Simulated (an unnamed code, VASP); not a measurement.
# NiSe (Sederholmite) in two plane-wave programs, part 3 of 3

One calculation is typed for both programs; each brings its own data sets and cutoff. How far apart do they land? The cell is taken from a series of VASP runs on this material, whose earlier steps may have relaxed, scaled or displaced it; both programs get it as it stands.

VASP 6.6.1 and the unnamed code.

So far. Step 4 (Side by side): The walks stopped with 0.00 GPa left in the unnamed code and 0.00 GPa in VASP; each walk ends within a tolerance, so the volume difference is uncertain by about these residues over the bulk modulus, most in soft cells.

## Step 5: unnamed code: relaxation of cell and atoms, PBE with D3(BJ)

Level of this step: the unnamed code beside VASP: Kohn-Sham DFT, plane waves, PBE with D3(BJ) (unnamed code).

The relaxed volume is the usual yardstick between codes: its relative difference is about their pressure difference at one cell divided by the bulk modulus. The cell compared in this pair holds 59.92 Å³, against 64.05 Å³ for the pair before.

The cell is taken from a series of VASP runs on this material, whose earlier steps may have relaxed, scaled or displaced it; both programs get it as it stands.

Contents of input.yaml:

```yaml
crystal:
  lattice:
    - [3.6528492172, 0.0, 0.0]
    - [-1.8264246086, 3.1634602183, 0.0]
    - [0.0, 0.0, 5.1854298215]
  atoms:
    - { symbol: Se, position: [0.6666666667, 0.3333333333, 0.75] }
    - { symbol: Se, position: [0.3333333333, 0.6666666667, 0.25] }
    - { symbol: Ni, position: [0.0, 0.0, 0.5], spin: 1.0 }
    - { symbol: Ni, position: [0.0, 0.0, 0.0], spin: -1.0 }
hamiltonian:
  xc: pbe
  pseudopotentials: { kind: paw }
  dispersion: d3bj
magnetization:
  spin_polarized: true
kpoints:
  mp_grid: { grid: [12, 12, 6] }
scf:
  occupations: { method: gaussian, width: 0.05 }
relax:
  f_tol: 0.01
  max_steps: 60
  cell: { stress_tol: 0.05 }
output:
  forces: true
  stress: true
```

Command:

```console
dft run input.yaml --threads 4 --pin off --max-ram 9216MiB --backend cpu --events-out ev --progress --plain --runs-dir out
```

Numbers of over 12 decimals in the logs are rounded to 6 here.

The program printed:

```text
[...]
Crystal: 4 atoms, lattice volume = 59.921 Å³
Basis set: ecut = 420 eV, 1157 PW (Γ), exchange–correlation on 50×50×72 points (8 copies of the dense FFT grid, shifted against one another)
Bands: 42, of which v1, the nominal top of the filled ones, is band 34 counted from 1 (33 counted from 0)
Symmetry: 12 space group operations
[...]
cell:  # Å, volume = 59.8507 Å³
    - [3.653010, 0.0, -5.69993957838251e-19]
    - [-1.826505, 3.163600, 2.849969789191257e-19]
    - [-8.091392475569713e-19, 0, 5.178889]
  atoms:
    - { symbol: Se, position: [0.666667, 0.333333, 0.750000] }
    - { symbol: Se, position: [0.333333, 0.666667, 0.250000] }
    - { symbol: Ni, position: [0, 0, 0.5] }
    - { symbol: Ni, position: [0, 0, 0] }
[key lines of the parts left out:]
SCF converged after 9 iterations
Magnetization: -0.0000 μB (34.0000 up, 34.0000 down)
Free energy (F): -22620.333106 eV
Fermi energy:    14.815055 eV
P = ⅓ Tr σ = 0.0027 GPa (0.027 kbar)
```

Run time: 49 s. Hardware: 4 threads of Arm Neoverse V1, shared host; peak memory 0.68 GiB; 3.1 min of CPU time.

## Step 6: VASP: relaxation of cell and atoms, PBE with D3(BJ)

The same cell, functional, mesh and smearing now go to VASP, with its own data sets and cutoff.

Contents of INCAR:

```
SYSTEM = NiSe
PREC = Accurate
ENCUT = 450
EDIFF = 1E-06
NELM = 100
ISMEAR = 0
SIGMA = 0.05
LREAL = .FALSE.
ALGO = Normal
GGA = PE
IVDW = 12
NBANDS = 24
ISPIN = 2
MAGMOM = 0 0 1 -1
LASPH = .TRUE.
LMAXMIX = 4
LORBIT = 11
LWAVE = .FALSE.
LCHARG = .FALSE.
KPAR = 8
IBRION = 2
NSW = 50
ISIF = 3
EDIFFG = -0.006
```

Contents of POSCAR:

```
NiSe
1.0
    3.6528492172      0.0000000000      0.0000000000
   -1.8264246086      3.1634602183      0.0000000000
    0.0000000000      0.0000000000      5.1854298215
Se Ni
2 2
Direct
    0.6666666667      0.3333333333      0.7500000000
    0.3333333333      0.6666666667      0.2500000000
    0.0000000000      0.0000000000      0.5000000000
    0.0000000000      0.0000000000      0.0000000000
```

Contents of KPOINTS:

```
Automatic mesh
0
Gamma
12 12 6
0 0 0
```

PAW data sets: Se and Ni (PBE family, release 64).

Command:

```console
mpirun -np 8 vasp_std
```

The program printed:

```text
[banner, memory and clock lines left out]
running    8 mpi-ranks, on    1 nodes
[...]
[... a notice as in an earlier step ...]

 LDA part: xc-table for (Slater+PW92), standard interpolation
 POSCAR, INCAR and KPOINTS ok, starting setup
[...]
entering main loop
       N       E                     dE             d eps       ncg     rms          rms(c)
DAV:   1     0.193999589126E+03    0.19400E+03   -0.12813E+04  7352   0.134E+03
DAV:   2    -0.555912361760E+01   -0.19956E+03   -0.18671E+03  7584   0.291E+02
DAV:   3    -0.198619602628E+02   -0.14303E+02   -0.13697E+02  9376   0.888E+01
DAV:   4    -0.201720963566E+02   -0.31014E+00   -0.30978E+00  7968   0.132E+01
[...]
DAV:  17    -0.188830409857E+02   -0.41560E-06   -0.23308E-04 10400   0.406E-01    0.111E-02
DAV:  18    -0.188830542045E+02   -0.13219E-04   -0.54413E-05 10936   0.174E-01    0.254E-03
DAV:  19    -0.188830544469E+02   -0.24243E-06   -0.70776E-07  4216   0.122E-02
   1 F= -.20723716E+02 E0= -.20720836E+02  d E =-.207237E+02  mag=     0.0000
[...]
DAV:   3    -0.188815212071E+02    0.82639E-03   -0.17851E-03  8344   0.893E-01    0.412E-02
DAV:   4    -0.188815036559E+02    0.17551E-04   -0.12535E-04  8064   0.780E-02    0.149E-02
DAV:   5    -0.188815010746E+02    0.25813E-05   -0.50047E-06  9096   0.392E-02    0.521E-03
DAV:   6    -0.188815008186E+02    0.25605E-06   -0.17385E-06  4760   0.110E-02
   2 F= -.20723728E+02 E0= -.20720848E+02  d E =-.119024E-04  mag=     0.0000
 trial-energy change:   -0.000012  1 .order   -0.000017   -0.000040    0.000006
 step:   0.7449(harm=  0.8612)  dis= 0.00000  next Energy=   -20.723729 (dE=-0.128E-04)
[...]
N       E                     dE             d eps       ncg     rms          rms(c)
DAV:   1    -0.188819314911E+02   -0.43042E-03   -0.35610E-04  8104   0.252E-01    0.481E-02
DAV:   2    -0.188819585754E+02   -0.27084E-04   -0.31164E-04  8360   0.346E-01    0.602E-02
DAV:   3    -0.188819040101E+02    0.54565E-04   -0.11864E-04  8360   0.230E-01    0.106E-02
DAV:   4    -0.188819022798E+02    0.17303E-05   -0.79037E-06  8080   0.204E-02    0.364E-03
DAV:   5    -0.188819020669E+02    0.21283E-06   -0.22606E-07  3832   0.930E-03
   3 F= -.20723729E+02 E0= -.20720850E+02  d E =-.133835E-04  mag=     0.0000
[...]
reached required accuracy - stopping structural energy minimisation
```

Parts of OUTCAR (step 6):

```text
 Edisp (eV)   -1.84223

 Edisp (eV)   -1.84183

  Total       0.01658     0.01658    -0.01233     0.00000     0.00000     0.00000
  in kB       0.44352     0.44352    -0.32988     0.00000     0.00000     0.00000
  external pressure =        0.19 kB  Pullay stress =        0.00 kB

 POSITION                                       TOTAL-FORCE (eV/Angst)
 -----------------------------------------------------------------------------------
      1.82619      1.05435      3.88720        -0.000000      0.000000      0.000000
     -0.00000      2.10870      1.29573         0.000000     -0.000000      0.000000
      0.00000      0.00000      2.59147         0.000000     -0.000000      0.000000
      0.00000      0.00000      0.00000         0.000000     -0.000000      0.000000
 -----------------------------------------------------------------------------------
    total drift:                               -0.000000      0.000000      0.000000

  FREE ENERGIE OF THE ION-ELECTRON SYSTEM (eV)
  ---------------------------------------------------
  free  energy   TOTEN  =       -20.7237291425 eV

  energy  without entropy=      -20.7179698669  energy(sigma->0) =      -20.72084950

 magnetization (x)
# of ion       s       p       d       tot
------------------------------------------
    1        0.000   0.000   0.000   0.000
    2        0.000   0.000   0.000   0.000
    3       -0.000  -0.000   0.000   0.000
    4        0.000   0.000  -0.000  -0.000
--------------------------------------------------
tot          0.000   0.000   0.000   0.000

[... 2 parts as in an earlier step ...]

[... 2 further parts left out ...]
[key lines of the parts left out:]
E-fermi :   7.7837
```

## Step 7: Side by side

The two programs side by side:

```
                                         quantity  unnamed  VASP  difference
                                      volume (Å³)   59.85  59.88     -0.04 %
edge a after relaxation, in the typed setting (Å)   3.653  3.652     +0.02 %
edge c after relaxation, in the typed setting (Å)   5.179  5.183     -0.08 %
```

The walks stopped with 0.00 GPa left in the unnamed code and 0.02 GPa in VASP; each walk ends within a tolerance, so the volume difference is uncertain by about these residues over the bulk modulus, most in soft cells.

## Step 8: What came out

| Item | Value |
| --- | --- |
| difference in volume (relaxation of cell and atoms, PBEsol, DFT+U) | 2.4 % |
| difference in edge c after relaxation, in the typed setting (relaxation of cell and atoms, PBE with D3(BJ)) | -0.077 % |

**Reading.** The difference in volume is 2.4 % (relaxation of cell and atoms, PBEsol, DFT+U). How closely two codes agree says nothing of how well the functional describes the real material.

[Lines on the potential files, build, host, timing and source positions are cut from VASP's logs without a mark.]

[Logs are printed without paths, hosts, clocks, repeated set-up lines and the standing remarks that a program may print on its own settings, such as how far it seeks lower states.]

[Hosts, paths, dates, database ids (printed as entryN), source tags and the programs' standing remarks are cut or masked in the printed files.]
